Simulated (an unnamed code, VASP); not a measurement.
# LiBr in two plane-wave programs

Aim: how closely do two programs agree when they are given the same cell, functional and k mesh?

Program: the unnamed code. Level of theory: plane waves, with VASP 6.6.1 beside it; single point at PBEsol. Results are calculated unless marked as measured.

### 1. Set-up

It takes space group Fm-3m (No. 225, cubic). Conventional cell: a = 5.501 Å, b = 5.501 Å, c = 5.501 Å, α = 90.00°, β = 90.00°, γ = 90.00°. Br has 6 Li at 2.75 Å nearest. Li has 6 Br at 2.75 Å nearest. Farther neighbours and most contacts between anions are not listed.

Coordinates:

```cif
data_structure
_symmetry_space_group_name_H-M 'P 1'
_symmetry_Int_Tables_number 1
_cell_length_a 3.8900
_cell_length_b 3.8900
_cell_length_c 3.8900
_cell_angle_alpha 60.000
_cell_angle_beta 60.000
_cell_angle_gamma 60.000
_cell_volume 41.62
loop_
_atom_site_label
_atom_site_type_symbol
_atom_site_fract_x
_atom_site_fract_y
_atom_site_fract_z
_atom_site_occupancy
Br1 Br 0.50000 0.50000 0.50000 1
Li2 Li 0.00000 0.00000 0.00000 1
```

### 2. VASP: single point, PBEsol

A single point gives forces, pressure and levels at one fixed geometry, so differences don't come from the geometry; what else differs is listed under the comparison.

Lines of VASP's logs that name or quote its potential files are left out.

INCAR

```
SYSTEM = LiBr
PREC = Accurate
ENCUT = 650
EDIFF = 1E-05
NELM = 100
ISMEAR = 0
SIGMA = 0.05
LREAL = .FALSE.
ALGO = Normal
GGA = PS
NBANDS = 11
LORBIT = 11
LWAVE = .FALSE.
LCHARG = .FALSE.
KPAR = 4
```

POSCAR

```
LiBr
1.0
    0.0000000000      2.7506500000      2.7506500000
    2.7506500000      0.0000000000      2.7506500000
    2.7506500000      2.7506500000      0.0000000000
Br Li
1 1
Direct
    0.5000000000      0.5000000000      0.5000000000
    0.0000000000      0.0000000000      0.0000000000
```

KPOINTS

```
Automatic mesh
0
Gamma
6 6 6
0 0 0
```

The projector-augmented-wave data sets are Br and Li_sv (PBE family, release 64).

Command:

```sh
$ mpirun -np 4 vasp_std
```

Numbers of over 12 decimals in the logs are rounded to 6 here.

The log of the run:

```text
[banner, memory and clock lines left out]
running    4 mpi-ranks, on    1 nodes
 distrk:  each k-point on    1 cores,    4 groups
 distr:  one band on    1 cores,    1 groups

 POSCAR found type information on POSCAR BrLi
 POSCAR found :  2 types and       2 ions
|                                                                             |
|               ----> ADVICE to this user running VASP <----                  |
|                                                                             |
|     You enforced a specific xc type in the INCAR file but a different       |
|     [... a line on the potential file left out ...]
|     I HOPE YOU KNOW WHAT YOU ARE DOING!                                     |
|                                                                             |

 LDA part: xc-table for (Slater+PW92), standard interpolation
 POSCAR, INCAR and KPOINTS ok, starting setup
 FFT: planning ... GRIDC
 FFT: planning ... GRID_SOFT
 FFT: planning ... GRID
 WAVECAR not read
 entering main loop
       N       E                     dE             d eps       ncg     rms          rms(c)
DAV:   1     0.484828047332E+02    0.48483E+02   -0.43538E+03   352   0.950E+02
DAV:   2    -0.391153239952E+01   -0.52394E+02   -0.50703E+02   453   0.147E+02
DAV:   3    -0.686800565288E+01   -0.29565E+01   -0.29492E+01   426   0.391E+01
DAV:   4    -0.696214668968E+01   -0.94141E-01   -0.94082E-01   517   0.665E+00
DAV:   5    -0.696274871657E+01   -0.60203E-03   -0.60202E-03   455   0.568E-01    0.198E+00
DAV:   6    -0.692922684097E+01    0.33522E-01   -0.56155E-02   467   0.114E+00    0.117E+00
DAV:   7    -0.692700259827E+01    0.22242E-02   -0.31703E-02   524   0.960E-01    0.390E-01
DAV:   8    -0.692803712908E+01   -0.10345E-02   -0.24951E-03   410   0.349E-01    0.510E-02
DAV:   9    -0.692803439093E+01    0.27381E-05   -0.81478E-05   448   0.701E-02
   1 F= -.69280344E+01 E0= -.69280344E+01  d E =-.105562E-12
```

OUTCAR, selected parts (step 2):

```text
ion  position               nearest neighbor table
   1  0.500  0.500  0.500-
   2  0.000  0.000  0.000-

  LATTYP: Found a face centered cubic cell.
 ALAT       =     5.5013000000

 Subroutine GETGRP returns: Found 48 space group operations
 (whereof 48 operations were pure point group operations)

The static configuration has the point symmetry O_h .

 Found     16 irreducible k-points:

   k-points           NKPTS =     16   k-points in BZ     NKDIM =     16   number of bands    NBANDS=     11

   dimension x,y,z NGX =    32 NGY =   32 NGZ =   32
   dimension x,y,z NGXF=    64 NGYF=   64 NGZF=   64

   ENCUT  =  650.0 eV  47.77 Ry    6.91 a.u.   8.09  8.09  8.09*2*pi/ulx,y,z

   NELECT =      10.0000    total number of electrons

 k-points in reciprocal lattice and weights: Automatic mesh
   0.00000000  0.00000000  0.00000000       0.005
   0.16666667  0.00000000  0.00000000       0.037
   0.33333333  0.00000000  0.00000000       0.037
   0.50000000  0.00000000  0.00000000       0.019
   0.16666667  0.16666667  0.00000000       0.028
   0.33333333  0.16666667  0.00000000       0.111
   0.50000000  0.16666667  0.00000000       0.111
  -0.33333333  0.16666667  0.00000000       0.111
  -0.16666667  0.16666667  0.00000000       0.056
[...]
-0.33333333  0.33333333  0.16666667       0.111
  -0.33333333  0.50000000  0.16666667       0.056

 average (electrostatic) potential at core
       1 -63.4670       2 -62.7860

 E-fermi :   0.4690

 k-point     1 :       0.0000    0.0000    0.0000
  band No.  band energies     occupation
      1     -43.4460      2.00000
      2     -13.2236      2.00000
      3       0.2342      2.00000
      4       0.2342      2.00000
      5       0.2342      2.00000
      6       5.0035      0.00000
      7      10.6199      0.00000
      8      10.6199      0.00000
      9      10.6199      0.00000
     10      12.4009      0.00000
    ...

 k-point     2 :       0.1667    0.0000    0.0000
  band No.  band energies     occupation
      1     -43.4460      2.00000
      2     -13.1135      2.00000
      3      -0.7266      2.00000
      4       0.1613      2.00000
      5       0.1613      2.00000
      6       5.7943      0.00000
      7       9.6694      0.00000
      8      10.1094      0.00000
      9      10.1095      0.00000
     10      11.7193      0.00000
    ...

 k-point     3 :       0.3333    0.0000    0.0000
  band No.  band energies     occupation
      1     -43.4455      2.00000
      2     -12.8762      2.00000
      3      -2.1146      2.00000
      4       0.0281      2.00000
      5       0.0281      2.00000
      6       5.9362      0.00000
      7       8.7529      0.00000
      8       8.7530      0.00000
      9      10.6305      0.00000
     10      13.4450      0.00000
    ...

  Total       -0.3440861     -0.3440861     -0.3440861      0.0000000      0.0000000      0.0000000
  in kB      -13.2446892    -13.2446892    -13.2446892      0.0000000      0.0000000      0.0000000
  external PRESSURE =     -13.2446892 kB  Pullay stress =       0.0000000 kB

  energy-cutoff  :      650.00
  volume of cell :       41.62
      direct lattice vectors                 reciprocal lattice vectors
     0.000000000  2.750650000  2.750650000    -0.181775217  0.181775217  0.181775217
     2.750650000  0.000000000  2.750650000     0.181775217 -0.181775217  0.181775217
     2.750650000  2.750650000  0.000000000     0.181775217  0.181775217 -0.181775217

 POSITION                                       TOTAL-FORCE (eV/Angst)
 -----------------------------------------------------------------------------------
      2.75065      2.75065      2.75065        -0.000000     -0.000000     -0.000000
      0.00000      0.00000      0.00000         0.000000      0.000000      0.000000
 -----------------------------------------------------------------------------------
    total drift:                                0.000000     -0.000000      0.000000

  FREE ENERGIE OF THE ION-ELECTRON SYSTEM (eV)
  ---------------------------------------------------
  free  energy   TOTEN  =        -6.9280343909 eV

  energy  without entropy=       -6.9280343909  energy(sigma->0) =       -6.92803439

 total charge
# of ion       s       p       d       tot
------------------------------------------
    1        1.594   3.286   0.005   4.885
    2        2.005   0.034   0.000   2.040
--------------------------------------------------
tot          3.600   3.320   0.005   6.925

[... 3 further parts left out ...]
```

The run ends at a pressure of -1.32 GPa.

### 3. The unnamed code: single point, PBEsol

The unnamed code runs on its default PAW (the set named soft_2) files.

The same cell, functional, mesh and smearing now go to the unnamed code, which takes its cutoff from its data sets.

input.yaml

```yaml
crystal:
  lattice:
    - [0.0, 2.75065, 2.75065]
    - [2.75065, 0.0, 2.75065]
    - [2.75065, 2.75065, 0.0]
  atoms:
    - { symbol: Br, position: [0.5, 0.5, 0.5] }
    - { symbol: Li, position: [0.0, 0.0, 0.0] }
hamiltonian:
  xc: pbesol
  pseudopotentials: { kind: paw }
kpoints:
  mp_grid: { grid: [6, 6, 6] }
scf:
  occupations: { method: gaussian, width: 0.05 }
  n_extra_bands: 4
output:
  forces: true
  stress: true
  eigenvalues: true
```

Command:

```sh
$ dft run input.yaml --threads 2 --pin off --max-ram 4608MiB --backend cpu --events-out ev --progress --plain --runs-dir out
```

The log of the run:

```text
scf.n_extra_bands = 4 over 5 filled bands (N_el = 10.0): the run solves 9 bands
Engine: dft, x86_64-unknown-linux-gnu
Pseudopotentials: kind: paw
Pseudopotential: Br, paw, valence charge 7, recommended cutoff 420 eV (normal), Br.paw
Pseudopotential: Li, paw, valence charge 3, recommended cutoff 420 eV (normal), Li.paw
Functional definition: PBEsol
  exchange = pbesol_x
  correlation = pbesol_c
Crystal: 2 atoms, lattice volume = 41.623 Å³
Basis set: ecut = 420 eV, 869 PW (Γ), exchange–correlation on 54×54×54 points (8 copies of the dense FFT grid, shifted against one another)
Bands: 9, of which v1, the nominal top of the filled ones, is band 5 counted from 1 (4 counted from 0)
Symmetry: 48 space group operations
Space group: Fm-3m (ITA 225), of the structure as read, at distance tolerance 3.5e-5 Å
k-points: 16 of 216
Non-local potential: Br, projectors of the file, l = 0: 2, l = 1: 2, l = 2: 2
Non-local potential: Li, projectors of the file, l = 0: 3, l = 1: 2, l = 2: 1
PAW form: soft (Blöchl's): semilocal exchange-correlation on the pseudo side does not see the compensation charge
PAW frozen core: Br, regenerated for the run's functional, and the local potential with it (the file was generated under x = pbe(κ = 0.804, μ = 0.219515), c = pbe(β = 0.066725))
PAW one-centre angular grid: Br, 110 points (default); XC on 64 Gauss nodes
PAW one-centre angular grid: Li, 110 points (default); XC on 64 Gauss nodes
Initial density: superposition of atomic densities (neutral atoms: chi_scale 0, normalization atom), corrected by the library's trained network
Initial wavefunctions: pseudopotential atomic-orbital guess
Functional: x = pbesol(κ = 0.804, μ = 0.123457), c = pbesol(β = 0.046)
SCF iter   1: F=—  HF=-2942.579384 eV  |F-HF|=—  |Δ(HF+E_count)|=         —  Δρ=2.19e-3  dr2=2.73e-3  ethr=1.77e-3  ⟨swp⟩=7.1  Hψ=1057  notcnv=0
preconditioner: auto → none  [insulator: Δε(μ)=4.752 eV  Ē_g=12.821 eV  σ=0.050 eV  W_gap=1.00  n_scr=8 (ndim 8)  ℏωp=16.3 eV  f_vac=0.000  D(μ)=0.00/eV (n_scr^D=0)  ε∞_Penn≈2.6]
SCF iter   2: F=—  HF=-2942.578491 eV  |F-HF|=—  |Δ(HF+E_count)|=   8.93e-4  Δρ=8.51e-4  dr2=1.86e-4  ethr=2.73e-5  ⟨swp⟩=2.4  Hψ=349  notcnv=0
SCF iter   3: F=—  HF=-2942.578458 eV  |F-HF|=—  |Δ(HF+E_count)|=   3.36e-5  Δρ=2.31e-4  dr2=1.81e-5  ethr=1.86e-6  ⟨swp⟩=2.0  Hψ=160  notcnv=0
SCF iter   4: F=—  HF=-2942.578458 eV  |F-HF|=—  |Δ(HF+E_count)|=   6.87e-8  Δρ=3.61e-5  dr2=3.02e-7  ethr=1.81e-7  ⟨swp⟩=2.6  Hψ=220  notcnv=0
iter 5 did not close the SCF: its close was put off for the readings that it lacked (scf_convergence_deferred on its scf_iter line)
SCF iter   5: F=-2942.578458 eV  HF=-2942.578458 eV  |F-HF|=3.87e-10  |Δ(HF+E_count)|=   2.27e-7  Δρ=1.84e-6  dr2=1.44e-9  ethr=3.02e-9  ⟨swp⟩=2.8  Hψ=238  notcnv=0
SCF iter   6: F=-2942.578458 eV  HF=-2942.578458 eV  |F-HF|=7.28e-12  |Δ(HF+E_count)|=  2.50e-10  Δρ=2.47e-7  dr2=2.24e-11  ethr=1.44e-11  ⟨swp⟩=2.3  Hψ=525  notcnv=0
SCF 1 converged in 6 iterations: F = -2942.578458 eV  dr2 = 2.24e-11
  greatest PAW one-centre occupation: 0.999 electrons in one spin orbital (limit 2), on the Li atom at site 1 (counted from 0), in its partial waves of l = 0
SCF converged after 6 iterations
Free energy (F): -2942.578458 eV
Harris-Foulkes:  -2942.578458 eV  (|F-HF|=7.28e-12)
Internal energy: -2942.578458 eV  (E = F + TS)
E sigma→0 (E₀):  -2942.578458 eV
Fermi energy:    4.340345 eV
--- Per-component energies (eV) ---
  E_band       = -101.808688
  E_kinetic    = 155.375230
  E_local      = -311.923330  (includes V_loc(G=0)·N_el)
  E_nonlocal   = 37.421856
  E_hartree    = 79.535452
  E_xc         = -272.734988
  E_vxc        = -118.369535  (∫ρ·V_xc dr)
  E_paw        = -2222.419847  (= ΣΔE_a)
  E_vpaw       = -23.383769  (= ΣTr[D̂ρ^β])
  E_aug_tail   = 0.000003  (compensation charges beyond the density's cutoff)
  E_ewald      = -407.925104
  E_core_change = 0.092270  (= ΣΔE_core)
  E_smearing   = -0.000000  (= −TS)
  E_closure    = 0.000000  (closes the sum)
  Σ components = -2942.578458   (vs F -2942.578458, Δ=0.00e0)
--- Forces (eV/Å), atoms counted from 1 ---
  atom   1  Br     0.00000000    -0.00000000     0.00000000
  atom   2  Li    -0.00000000    -0.00000000    -0.00000000
  max |Σ_I F_I| component: 1.75e-30 eV/Å
--- Stress (GPa, compression-positive) ---
       -1.276723       0.000000      -0.000000
        0.000000      -1.276723      -0.000000
       -0.000000      -0.000000      -1.276723
  P = ⅓ Tr σ = -1.2767 GPa (-12.767 kbar)
--- Band table (eV; the first three rows and the last of 16) ---
  k-point 0: bands = ["-41.7459", "-11.5017", "1.9576", "1.9576", "1.9576", "6.7225", "12.3594", "12.3594", "12.3594"]
  k-point 1: bands = ["-41.7456", "-11.3917", "0.9971", "1.8849", "1.8849", "7.5172", "11.4024", "11.8446", "11.8446"]
  k-point 2: bands = ["-41.7450", "-11.1549", "-0.3899", "1.7519", "1.7519", "7.6659", "10.4864", "10.4864", "12.3540"]
  k-point 15: bands = ["-41.7444", "-10.8378", "-0.6182", "0.2431", "0.8009", "9.0284", "10.1242", "11.6688", "12.3678"]
```

Run time: 0.42 s. Hardware: 2 threads of AMD EPYC 7B13 (Zen 3), shared host; peak memory 0.33 GiB.

The run ends at a pressure of -1.28 GPa.

### 4. Side by side

Known differences besides the PAW data sets themselves: the cutoff is 420 eV in the unnamed code and 650 eV in VASP; the unnamed code makes its cores anew for this functional, VASP keeps those of its PBE data sets; VASP leaves aspherical gradient terms in its spheres out (LASPH is not set), the unnamed code keeps them. Total energies have different zeros and are not compared.

Compared:

```
              quantity  unnamed  VASP  difference
        pressure (GPa)   -1.28  -1.32       +0.05
gap on the k mesh (eV)   4.765  4.769      -0.004
```

The unnamed code's pressure holds a Pulay correction of 0.01 GPa; VASP's holds none.

### 5. What moves the difference

An all-electron run, which needs no data sets, serves as referee.

```csv
run,difference in gap on the k mesh (eV)
as above,-0.0043
The unnamed code's all-electron LAPW method,-0.0061
```

The further unnamed-code run took 1.4 s on 2 threads of AMD EPYC 7B13 (Zen 3), shared host.

### 6. Results

| Quantity | Value |
| --- | --- |
| difference in gap on the k mesh (single point, PBEsol) | -0.0043 eV |

What this shows: The difference in gap on the k mesh is -0.0043 eV (single point, PBEsol), within the 0.08 eV picked in this series as the mark of a large difference. For single point, PBEsol: no further run halves the difference in gap on the k mesh; only the unnamed code's side was varied. The all-electron run, which needs no data set, lies 0.0061 eV from VASP and 0.0018 eV from the unnamed code's PAW result, so it sides with the unnamed code. Differences of this kind measure data sets and numerical settings, not the functional's error against experiment.

[Lines on the potential files, build, host, timing and source positions are cut from VASP's logs without a mark.]

[Logs are printed without paths, hosts, clocks, repeated set-up lines and the standing remarks that a program may print on its own settings, such as how far it seeks lower states.]

[Hosts, paths, dates, database ids (printed as entryN), source tags and the programs' standing remarks are cut or masked in the printed files.]
